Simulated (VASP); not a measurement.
# Band-edge properties of Se, part 9 of 10

The runs below take Se at its given cell and follow the band edges through several levels. The start is a cell from a database of measured crystal structures.

VASP 6.6.1, plane waves and PAW; the level of theory is named at each step.

So far. Step 16 (Bands of the strained cell, strain along x 0.5 %): The run ends at a pressure of 1.23 GPa, with forces up to 0.0011 eV/Å. Step 18 (Bands of the strained cell): The path shows an indirect gap of 0.95 eV (valence top at T, conduction bottom between Z and Γ). The least direct gap is 1.18 eV.

## Step 19: Strained cell, atoms relaxed

Level of this step: PBE; plane waves and PAW (Se) (VASP).

File INCAR:

```
SYSTEM = Se
PREC = Accurate
ENCUT = 400
EDIFF = 1E-06
NELM = 100
ISMEAR = 0
SIGMA = 0.02
LREAL = .FALSE.
ALGO = Normal
GGA = PE
NBANDS = 15
LORBIT = 11
LWAVE = .FALSE.
LCHARG = .FALSE.
KPAR = 4
IBRION = 2
NSW = 30
ISIF = 2
EDIFFG = -0.003
```

File POSCAR:

```
Se
1.0
    4.3551700620      0.0000000000      0.0000000000
   -2.1775850310      3.7905463506      0.0000000000
    0.0000000000      0.0000000000      4.9494500000
Se
3
Direct
    0.2329604053      0.0000000000      0.1666666670
    0.0000000000      0.2329604053      0.8333333330
    0.7670395947      0.7670395947      0.5000000000
```

File KPOINTS:

```
Automatic mesh
0
Gamma
8 8 6
0 0 0
```

Potentials, in the order of the species: Se (PBE family, release 64).

Started as:

```console
$ mpirun -np 4 vasp_std
```

Log:

```text
[... set-up lines as in an earlier step ...]
 entering main loop
       N       E                     dE             d eps       ncg     rms          rms(c)
DAV:   1     0.715968645089E+02    0.71597E+02   -0.62458E+03  3420   0.805E+02
DAV:   2    -0.612211275421E+01   -0.77719E+02   -0.74387E+02  4656   0.149E+02
DAV:   3    -0.105304515409E+02   -0.44083E+01   -0.43944E+01  3959   0.407E+01
DAV:   4    -0.105606737772E+02   -0.30222E-01   -0.30216E-01  4680   0.406E+00
[...]
DAV:  10    -0.104706904594E+02   -0.33982E-04   -0.50395E-05  4162   0.489E-02    0.750E-03
DAV:  11    -0.104706934990E+02   -0.30396E-05   -0.77039E-06  4722   0.171E-02    0.347E-03
DAV:  12    -0.104706933482E+02    0.15078E-06   -0.15384E-06  3418   0.824E-03
   1 F= -.10470693E+02 E0= -.10470693E+02  d E =-.104707E+02
[... from here on, the cycles between the ionic steps are left out ...]
   2 F= -.10470955E+02 E0= -.10470955E+02  d E =-.262044E-03
   3 F= -.10470999E+02 E0= -.10470999E+02  d E =-.305981E-03
   4 F= -.10471000E+02 E0= -.10471000E+02  d E =-.307095E-03
   5 F= -.10471005E+02 E0= -.10471005E+02  d E =-.474968E-05
   6 F= -.10471010E+02 E0= -.10471010E+02  d E =-.934710E-05
[...]
reached required accuracy - stopping structural energy minimisation
```

Elapsed: 19 s, on 4 MPI ranks of Intel Xeon 6975P-C (Granite Rapids), shared host; peak memory 0.85 GiB; 72 s of CPU time.

OUTCAR, selected parts (step 19):

```text
  Total        0.3750368      0.3492812      1.1572977      0.0000000     -0.0163436      0.0000000
  in kB        7.3539479      6.8489179     22.6929950      0.0000000     -0.3204751      0.0000000
  external PRESSURE =      12.2986202 kB  Pullay stress =       0.0000000 kB

 POSITION                                       TOTAL-FORCE (eV/Angst)
 -----------------------------------------------------------------------------------
      1.01350      0.00000      0.82491        -0.000089      0.000000      0.000000
      3.84842      0.87804      4.12396         0.000044      0.000192     -0.000497
      1.67084      2.91250      2.47530         0.000044     -0.000192      0.000497
 -----------------------------------------------------------------------------------
    total drift:                                0.000491      0.000001     -0.000001

  FREE ENERGIE OF THE ION-ELECTRON SYSTEM (eV)
  ---------------------------------------------------
  free  energy   TOTEN  =       -10.4710097903 eV

  energy  without entropy=      -10.4710097903  energy(sigma->0) =      -10.47100979

[... 2 parts as in an earlier step ...]

[... 2 further parts left out ...]
[key lines of the parts left out:]
E-fermi :   2.8003
```

## Step 20: Bands of the strained cell

INCAR, as its differences from that of step 19:

```diff
@@ -10,3 +10,3 @@
 GGA = PE
-NBANDS = 15
+NBANDS = 22
 LORBIT = 11
@@ -15,5 +15,2 @@
 KPAR = 4
-IBRION = 2
-NSW = 30
 ISIF = 2
-EDIFFG = -0.003
```

File POSCAR:

```
Se
1.0
    4.3551700620      0.0000000000      0.0000000000
   -2.1775850310      3.7905463506      0.0000000000
    0.0000000000      0.0000000000      4.9494500000
Se
3
Direct
    0.2327110814      0.0000000000      0.1666666670
    0.9994645219      0.2316401253      0.8332162825
    0.7678243967      0.7683598747      0.5001170505
```

KPOINTS is that of step 19.

File KPOINTS_OPT:

```
Line mode
16
Line-mode
Reciprocal
  0.00000000   0.00000000   0.00000000 GAMMA
 -0.66501242   0.33250621   0.00000000 X

 -0.66501242   0.33250621   0.00000000 X
 -0.50000000   0.00000000   0.00000000 S

 -0.50000000   0.00000000   0.00000000 S
 -0.50000000   0.00000000   0.50000000 R

 -0.50000000   0.00000000   0.50000000 R
 -0.66501242   0.33250621   0.50000000 A

 -0.66501242   0.33250621   0.50000000 A
  0.00000000   0.00000000   0.50000000 Z

  0.00000000   0.00000000   0.50000000 Z
  0.00000000   0.00000000   0.00000000 GAMMA

  0.00000000   0.00000000   0.00000000 GAMMA
  0.00000000  -0.50000000   0.00000000 Y

  0.00000000  -0.50000000   0.00000000 Y
 -0.33498758  -0.33250621   0.00000000 X1

 -0.33498758  -0.33250621   0.00000000 X1
 -0.33498758  -0.33250621   0.50000000 A1

 -0.33498758  -0.33250621   0.50000000 A1
  0.00000000  -0.50000000   0.50000000 T

  0.00000000  -0.50000000   0.50000000 T
  0.00000000  -0.50000000   0.00000000 Y

  0.00000000   0.00000000   0.50000000 Z
  0.00000000  -0.50000000   0.50000000 T
```

Started as:

```console
$ mpirun -np 4 vasp_std
```

Log:

```text
[... set-up lines as in an earlier step ...]
 entering main loop
       N       E                     dE             d eps       ncg     rms          rms(c)
DAV:   1     0.669004034054E+02    0.66900E+02   -0.59387E+03  5016   0.552E+02
DAV:   2    -0.629399512533E+01   -0.73194E+02   -0.69684E+02  6582   0.118E+02
DAV:   3    -0.105343835020E+02   -0.42404E+01   -0.42018E+01  6328   0.289E+01
DAV:   4    -0.105614782631E+02   -0.27095E-01   -0.27091E-01  5858   0.276E+00
[...]
DAV:  10    -0.104710072880E+02   -0.38702E-04   -0.41076E-05  5888   0.324E-02    0.623E-03
DAV:  11    -0.104710095777E+02   -0.22896E-05   -0.42001E-06  6538   0.987E-03    0.296E-03
DAV:  12    -0.104710097560E+02   -0.17835E-06   -0.95267E-07  4886   0.497E-03
   1 F= -.10471010E+02 E0= -.10471010E+02  d E =-.112078E-11
 Start KPOINTS_OPT (optional k-point list driver)
k-point batch [1-114\192]
       N       E                     dE             ncg
DAV:   1     0.133606408904E+04   -0.39560E+05     5016
DAV:   2    -0.688480661393E+04   -0.82209E+04     6598
DAV:   3    -0.735952299584E+04   -0.47472E+03     6234
DAV:   4    -0.736254807537E+04   -0.30251E+01     5768
DAV:   5    -0.736256336359E+04   -0.15288E-01     6412
DAV:   6    -0.736256351247E+04   -0.14888E-03     5958
DAV:   7    -0.736256351423E+04   -0.17625E-05     5492
DAV:   8    -0.736256351445E+04   -0.21571E-06     4042
k-point batch [115-192\192]
       N       E                     dE             ncg
DAV:   1     0.682663697234E+04   -0.34973E+05     3432
DAV:   2     0.127508095925E+04   -0.55516E+04     4528
DAV:   3     0.969620115617E+03   -0.30546E+03     4374
DAV:   4     0.967673445084E+03   -0.19467E+01     4116
DAV:   5     0.967662734755E+03   -0.10710E-01     4442
DAV:   6     0.967662626312E+03   -0.10844E-03     4374
DAV:   7     0.967662625024E+03   -0.12881E-05     3796
DAV:   8     0.967662624868E+03   -0.15625E-06     2850
```

Elapsed: 21 s, on 4 MPI ranks; peak memory 1.2 GiB; 82 s of CPU time.

OUTCAR, selected parts (step 20):

```text
  Total        0.3744206      0.3502327      1.1576284      0.0000000     -0.0163514      0.0000000
  in kB        7.3418652      6.8675744     22.6994782      0.0000000     -0.3206291      0.0000000
  external PRESSURE =      12.3029726 kB  Pullay stress =       0.0000000 kB

 POSITION                                       TOTAL-FORCE (eV/Angst)
 -----------------------------------------------------------------------------------
      1.01350      0.00000      0.82491         0.000019      0.000000      0.000000
      3.84842      0.87804      4.12396        -0.000010      0.000577     -0.000658
      1.67084      2.91250      2.47530        -0.000010     -0.000577      0.000658
 -----------------------------------------------------------------------------------
    total drift:                                0.000023      0.000001     -0.000001

  FREE ENERGIE OF THE ION-ELECTRON SYSTEM (eV)
  ---------------------------------------------------
  free  energy   TOTEN  =       -10.4710097560 eV

  energy  without entropy=      -10.4710097560  energy(sigma->0) =      -10.47100976

[... 2 parts as in an earlier step ...]

[... 1 further part left out ...]
[key lines of the parts left out:]
E-fermi :   2.7949
```

The run ends at a pressure of 1.23 GPa, with forces up to 8.8e-4 eV/Å.

## Step 21: Strained cell, atoms relaxed

INCAR, as its differences from that of step 20:

```diff
@@ -10,3 +10,3 @@
 GGA = PE
-NBANDS = 22
+NBANDS = 15
 LORBIT = 11
@@ -15,2 +15,5 @@
 KPAR = 4
+IBRION = 2
+NSW = 30
 ISIF = 2
+EDIFFG = -0.003
```

File POSCAR:

```
Se
1.0
    4.3551700620      0.0000000000      0.0000000000
   -2.1775850310      3.7716879110      0.0000000000
    0.0000000000      0.0000000000      4.9247027500
Se
3
Direct
    0.2329604053      0.0000000000      0.1666666670
    0.0000000000      0.2329604053      0.8333333330
    0.7670395947      0.7670395947      0.5000000000
```

KPOINTS is that of step 20.

Started as:

```console
$ mpirun -np 4 vasp_std
```

Log:

```text
[... set-up lines as in an earlier step ...]
 entering main loop
       N       E                     dE             d eps       ncg     rms          rms(c)
DAV:   1     0.721386485016E+02    0.72139E+02   -0.63325E+03  1500   0.813E+02
DAV:   2    -0.615722246082E+01   -0.78296E+02   -0.74770E+02  2025   0.149E+02
DAV:   3    -0.105224441921E+02   -0.43652E+01   -0.43520E+01  1759   0.405E+01
DAV:   4    -0.105518796495E+02   -0.29435E-01   -0.29430E-01  2011   0.399E+00
[...]
DAV:  10    -0.104622639786E+02   -0.35190E-04   -0.48684E-05  1836   0.481E-02    0.732E-03
DAV:  11    -0.104622670762E+02   -0.30977E-05   -0.74418E-06  2060   0.169E-02    0.346E-03
DAV:  12    -0.104622669359E+02    0.14032E-06   -0.14689E-06  1450   0.809E-03
   1 F= -.10462267E+02 E0= -.10462267E+02  d E =-.104623E+02
[...]
2 F= -.10462497E+02 E0= -.10462497E+02  d E =-.230276E-03
[...]
3 F= -.10462520E+02 E0= -.10462520E+02  d E =-.253077E-03
[...]
4 F= -.10462523E+02 E0= -.10462523E+02  d E =-.256418E-03
[...]
reached required accuracy - stopping structural energy minimisation
```

Run time: 8.6 s. Hardware: 4 MPI ranks; peak memory 0.68 GiB; 32 s of CPU time.

OUTCAR, selected parts (step 21):

```text
  Total        0.4288277      0.4288277      1.3812269     -0.0000000      0.0000000      0.0000000
  in kB        8.4932235      8.4932235     27.3561333     -0.0000000      0.0000000      0.0000000
  external PRESSURE =      14.7808601 kB  Pullay stress =       0.0000000 kB

 POSITION                                       TOTAL-FORCE (eV/Angst)
 -----------------------------------------------------------------------------------
      1.01818      0.00000      0.82078        -0.000163      0.000000     -0.000000
     -0.50909      0.88177      4.10392         0.000082     -0.000141      0.000000
      1.66850      2.88992      2.46235         0.000082      0.000141      0.000000
 -----------------------------------------------------------------------------------
    total drift:                                0.000002      0.000004      0.000000

  FREE ENERGIE OF THE ION-ELECTRON SYSTEM (eV)
  ---------------------------------------------------
  free  energy   TOTEN  =       -10.4625233540 eV

  energy  without entropy=      -10.4625233540  energy(sigma->0) =      -10.46252335

[... 2 parts as in an earlier step ...]

[... 2 further parts left out ...]
[key lines of the parts left out:]
E-fermi :   2.9614
```

## Step 22: Bands of the strained cell

INCAR, as its differences from that of step 21:

```diff
@@ -10,3 +10,3 @@
 GGA = PE
-NBANDS = 15
+NBANDS = 22
 LORBIT = 11
@@ -15,5 +15,2 @@
 KPAR = 4
-IBRION = 2
-NSW = 30
 ISIF = 2
-EDIFFG = -0.003
```

File POSCAR:

```
Se
1.0
    4.3551700620      0.0000000000      0.0000000000
   -2.1775850310      3.7716879110      0.0000000000
    0.0000000000      0.0000000000      4.9247027500
Se
3
Direct
    0.2337855584      0.0000000000      0.1666666670
    0.0000000000      0.2337855584      0.8333333330
    0.7662144416      0.7662144416      0.5000000000
```

KPOINTS is that of step 21.

File KPOINTS_OPT:

```
Line mode
16
Line-mode
Reciprocal
  0.00000000   0.00000000   0.00000000 GAMMA
  0.50000000   0.00000000   0.00000000 M

  0.50000000   0.00000000   0.00000000 M
  0.33333333   0.33333333   0.00000000 K

  0.33333333   0.33333333   0.00000000 K
  0.00000000   0.00000000   0.00000000 GAMMA

  0.00000000   0.00000000   0.00000000 GAMMA
  0.00000000   0.00000000   0.50000000 A

  0.00000000   0.00000000   0.50000000 A
  0.50000000   0.00000000   0.50000000 L

  0.50000000   0.00000000   0.50000000 L
  0.33333333   0.33333333   0.50000000 H

  0.33333333   0.33333333   0.50000000 H
  0.00000000   0.00000000   0.50000000 A

  0.50000000   0.00000000   0.50000000 L
  0.50000000   0.00000000   0.00000000 M

  0.33333333   0.33333333   0.00000000 K
  0.33333333   0.33333333   0.50000000 H
```

Started as:

```console
$ mpirun -np 4 vasp_std
```

Log:

```text
[... set-up lines as in an earlier step ...]
 entering main loop
       N       E                     dE             d eps       ncg     rms          rms(c)
DAV:   1     0.662287537373E+02    0.66229E+02   -0.59898E+03  2200   0.554E+02
DAV:   2    -0.648137820352E+01   -0.72710E+02   -0.69025E+02  2918   0.118E+02
DAV:   3    -0.105268299316E+02   -0.40455E+01   -0.40089E+01  2764   0.285E+01
DAV:   4    -0.105517851799E+02   -0.24955E-01   -0.24952E-01  2574   0.266E+00
[...]
DAV:  10    -0.104625212081E+02   -0.38042E-04   -0.39897E-05  2554   0.320E-02    0.619E-03
DAV:  11    -0.104625234525E+02   -0.22445E-05   -0.40660E-06  2838   0.974E-03    0.291E-03
DAV:  12    -0.104625236281E+02   -0.17561E-06   -0.92270E-07  2088   0.490E-03
   1 F= -.10462524E+02 E0= -.10462524E+02  d E =-.302552E-34
 Start KPOINTS_OPT (optional k-point list driver)
k-point batch [1-50\144]
       N       E                     dE             ncg
DAV:   1     0.569652919034E+03   -0.14009E+05     2200
DAV:   2    -0.300840203227E+04   -0.35781E+04     2902
DAV:   3    -0.321165051246E+04   -0.20325E+03     2716
DAV:   4    -0.321293501207E+04   -0.12845E+01     2560
DAV:   5    -0.321294112368E+04   -0.61116E-02     2834
DAV:   6    -0.321294118138E+04   -0.57694E-04     2618
DAV:   7    -0.321294118205E+04   -0.67111E-06     2394
[...]
k-point batch [101-144\144]
       N       E                     dE             ncg
DAV:   1     0.372813496346E+04   -0.19055E+05     1936
DAV:   2     0.551328099316E+03   -0.31768E+04     2596
DAV:   3     0.376612620621E+03   -0.17472E+03     2442
DAV:   4     0.375518312861E+03   -0.10943E+01     2278
DAV:   5     0.375512447361E+03   -0.58655E-02     2540
DAV:   6     0.375512389077E+03   -0.58284E-04     2364
DAV:   7     0.375512388386E+03   -0.69084E-06     2170
```

Elapsed: 12 s, on 4 MPI ranks; peak memory 0.84 GiB.

Parts of OUTCAR (step 22):

```text
  Total        0.4268993      0.4268993      1.3795997      0.0000000     -0.0000000      0.0000000
  in kB        8.4550300      8.4550300     27.3239060      0.0000000     -0.0000000      0.0000000
  external PRESSURE =      14.7446553 kB  Pullay stress =       0.0000000 kB

 POSITION                                       TOTAL-FORCE (eV/Angst)
 -----------------------------------------------------------------------------------
      1.01818      0.00000      0.82078         0.000213     -0.000000     -0.000000
     -0.50909      0.88177      4.10392        -0.000107      0.000185      0.000000
      1.66850      2.88992      2.46235        -0.000107     -0.000185      0.000000
 -----------------------------------------------------------------------------------
    total drift:                                0.000002      0.000004      0.000000

  FREE ENERGIE OF THE ION-ELECTRON SYSTEM (eV)
  ---------------------------------------------------
  free  energy   TOTEN  =       -10.4625236281 eV

  energy  without entropy=      -10.4625236281  energy(sigma->0) =      -10.46252363

[... 2 parts as in an earlier step ...]

[... 1 further part left out ...]
[key lines of the parts left out:]
E-fermi :   2.9909
```

Electronic bands along the path, in eV, zero at the valence-band top; v1 is the highest filled band, c1 the lowest empty one:

| point | v4 | v3 | v2 | v1 | c1 | c2 | c3 | c4 |
| --- | --- | --- | --- | --- | --- | --- | --- | --- |
| Γ | -3.79 | -2.05 | -2.05 | -0.51 | 1.70 | 1.70 | 1.85 | 6.29 |
| 0.53 of the way | -3.73 | -2.02 | -1.62 | -0.88 | 1.68 | 1.79 | 2.60 | 5.71 |
| M | -3.58 | -2.96 | -1.70 | -1.03 | 1.74 | 2.02 | 3.93 | 5.05 |
| 0.53 of the way | -3.31 | -2.93 | -2.15 | -1.49 | 2.24 | 2.69 | 3.69 | 5.55 |
| K | -2.87 | -2.87 | -2.82 | -1.76 | 2.93 | 2.93 | 3.49 | 5.81 |
| 0.47 of the way | -3.52 | -2.20 | -1.71 | -1.17 | 1.99 | 2.12 | 2.64 | 5.71 |
| Γ | -3.79 | -2.05 | -2.05 | -0.51 | 1.70 | 1.70 | 1.85 | 6.29 |
| 0.47 of the way | -3.48 | -2.05 | -1.59 | -0.86 | 1.27 | 1.41 | 1.42 | 6.68 |
| A | -3.41 | -1.63 | -1.63 | -1.14 | 0.93 | 0.93 | 1.17 | 6.31 |
| 0.47 of the way | -3.86 | -1.85 | -1.32 | -1.19 | 1.48 | 1.76 | 2.30 | 6.42 |
| L | -4.27 | -2.10 | -1.47 | 0.00 | 1.69 | 2.58 | 2.76 | 6.25 |
| 0.53 of the way | -4.74 | -1.21 | -1.11 | -0.05 | 1.41 | 2.46 | 2.62 | 6.42 |
| H | -5.05 | -0.90 | -0.26 | -0.26 | 1.01 | 2.44 | 2.44 | 6.72 |
| 0.47 of the way | -4.23 | -1.36 | -1.23 | -1.11 | 1.37 | 2.23 | 2.62 | 6.27 |
| A | -3.41 | -1.63 | -1.63 | -1.14 | 0.93 | 0.93 | 1.17 | 6.31 |
| jump to L | -4.27 | -2.10 | -1.47 | 0.00 | 1.69 | 2.58 | 2.76 | 6.25 |
| 0.47 of the way | -3.85 | -1.93 | -1.83 | -0.84 | 1.73 | 2.44 | 3.27 | 5.95 |
| M | -3.58 | -2.96 | -1.70 | -1.03 | 1.74 | 2.02 | 3.93 | 5.05 |
| jump to K | -2.87 | -2.87 | -2.82 | -1.76 | 2.93 | 2.93 | 3.49 | 5.81 |
| 0.47 of the way | -3.87 | -2.47 | -1.55 | -0.76 | 2.26 | 2.97 | 2.97 | 6.59 |
| H | -5.05 | -0.90 | -0.26 | -0.26 | 1.01 | 2.44 | 2.44 | 6.72 |

On this path the gap is indirect, 0.92 eV, with the valence top at L and the conduction bottom between Γ and A. The least direct gap is 1.24 eV.

## Step 23: Strained cell, atoms relaxed

INCAR, as its differences from that of step 22:

```diff
@@ -10,3 +10,3 @@
 GGA = PE
-NBANDS = 22
+NBANDS = 15
 LORBIT = 11
@@ -15,2 +15,5 @@
 KPAR = 4
+IBRION = 2
+NSW = 30
 ISIF = 2
+EDIFFG = -0.003
```

File POSCAR:

```
Se
1.0
    4.3551700620      0.0000000000      0.0000000000
   -2.1775850310      3.7716879110      0.0000000000
    0.0000000000      0.0000000000      4.9741972500
Se
3
Direct
    0.2329604053      0.0000000000      0.1666666670
    0.0000000000      0.2329604053      0.8333333330
    0.7670395947      0.7670395947      0.5000000000
```

KPOINTS is that of step 22.

Started as:

```console
$ mpirun -np 4 vasp_std
```

Log:

```text
[... set-up lines as in an earlier step ...]
 entering main loop
       N       E                     dE             d eps       ncg     rms          rms(c)
DAV:   1     0.717375950778E+02    0.71738E+02   -0.62584E+03  1500   0.807E+02
DAV:   2    -0.602545013142E+01   -0.77763E+02   -0.74514E+02  2034   0.146E+02
DAV:   3    -0.105318187743E+02   -0.45064E+01   -0.44902E+01  1717   0.408E+01
DAV:   4    -0.105636722251E+02   -0.31853E-01   -0.31844E-01  2053   0.411E+00
[...]
DAV:  10    -0.104743312468E+02   -0.33449E-04   -0.50732E-05  1864   0.491E-02    0.767E-03
DAV:  11    -0.104743342675E+02   -0.30208E-05   -0.79587E-06  1983   0.173E-02    0.351E-03
DAV:  12    -0.104743340912E+02    0.17636E-06   -0.16406E-06  1548   0.850E-03
   1 F= -.10474334E+02 E0= -.10474334E+02  d E =-.104743E+02
[...]
N       E                     dE             d eps       ncg     rms          rms(c)
DAV:   1    -0.104745432400E+02   -0.20897E-03   -0.14870E-02  1514   0.677E-01    0.630E-02
DAV:   2    -0.104746079704E+02   -0.64730E-04   -0.70243E-04  2074   0.157E-01    0.117E-02
DAV:   3    -0.104746079607E+02    0.96859E-08   -0.50695E-06  1745   0.164E-02
   2 F= -.10474608E+02 E0= -.10474608E+02  d E =-.273870E-03
 trial-energy change:   -0.000274  1 .order   -0.000270   -0.000393   -0.000146
 step:   1.5098(harm=  1.5911)  dis= 0.00329  next Energy=   -10.474646 (dE=-0.312E-03)
[...]
N       E                     dE             d eps       ncg     rms          rms(c)
DAV:   1    -0.104746340540E+02   -0.26084E-04   -0.37784E-03  1528   0.341E-01    0.334E-02
DAV:   2    -0.104746506225E+02   -0.16569E-04   -0.17489E-04  2088   0.782E-02    0.780E-03
DAV:   3    -0.104746512431E+02   -0.62062E-06   -0.12674E-06  1345   0.841E-03
   3 F= -.10474651E+02 E0= -.10474651E+02  d E =-.317152E-03
[...]
reached required accuracy - stopping structural energy minimisation
```

The job ended after 6.6 s (4 MPI ranks; peak memory 0.69 GiB; 24 s of CPU time).

Parts of OUTCAR (step 23):

```text
  Total        0.3532513      0.3532513      1.0070458      0.0000000      0.0000000      0.0000000
  in kB        6.9267659      6.9267659     19.7467633      0.0000000      0.0000000      0.0000000
  external PRESSURE =      11.2000984 kB  Pullay stress =       0.0000000 kB

 POSITION                                       TOTAL-FORCE (eV/Angst)
 -----------------------------------------------------------------------------------
      1.01079      0.00000      0.82903        -0.002081      0.000000      0.000000
     -0.50539      0.87537      4.14516         0.001041     -0.001802     -0.000000
      1.67219      2.89632      2.48710         0.001041      0.001802     -0.000000
 -----------------------------------------------------------------------------------
    total drift:                                0.000000      0.000001      0.000000

  FREE ENERGIE OF THE ION-ELECTRON SYSTEM (eV)
  ---------------------------------------------------
  free  energy   TOTEN  =       -10.4746512431 eV

  energy  without entropy=      -10.4746512431  energy(sigma->0) =      -10.47465124

[... 2 parts as in an earlier step ...]

[... 2 further parts left out ...]
[key lines of the parts left out:]
E-fermi :   2.8027
```

(Part 9 of 10 ends here.)

[Lines on the potential files, build, host, timing and source positions are cut from VASP's logs without a mark.]

[Logs are printed without paths, hosts, clocks, repeated set-up lines and the standing remarks that a program may print on its own settings, such as how far it seeks lower states.]

[Hosts, paths, dates, database ids (printed as entryN), source tags and the programs' standing remarks are cut or masked in the printed files.]

[In band tables of VASP the shares of atoms and orbitals are scaled to a sum of 1 inside the atoms' spheres.]
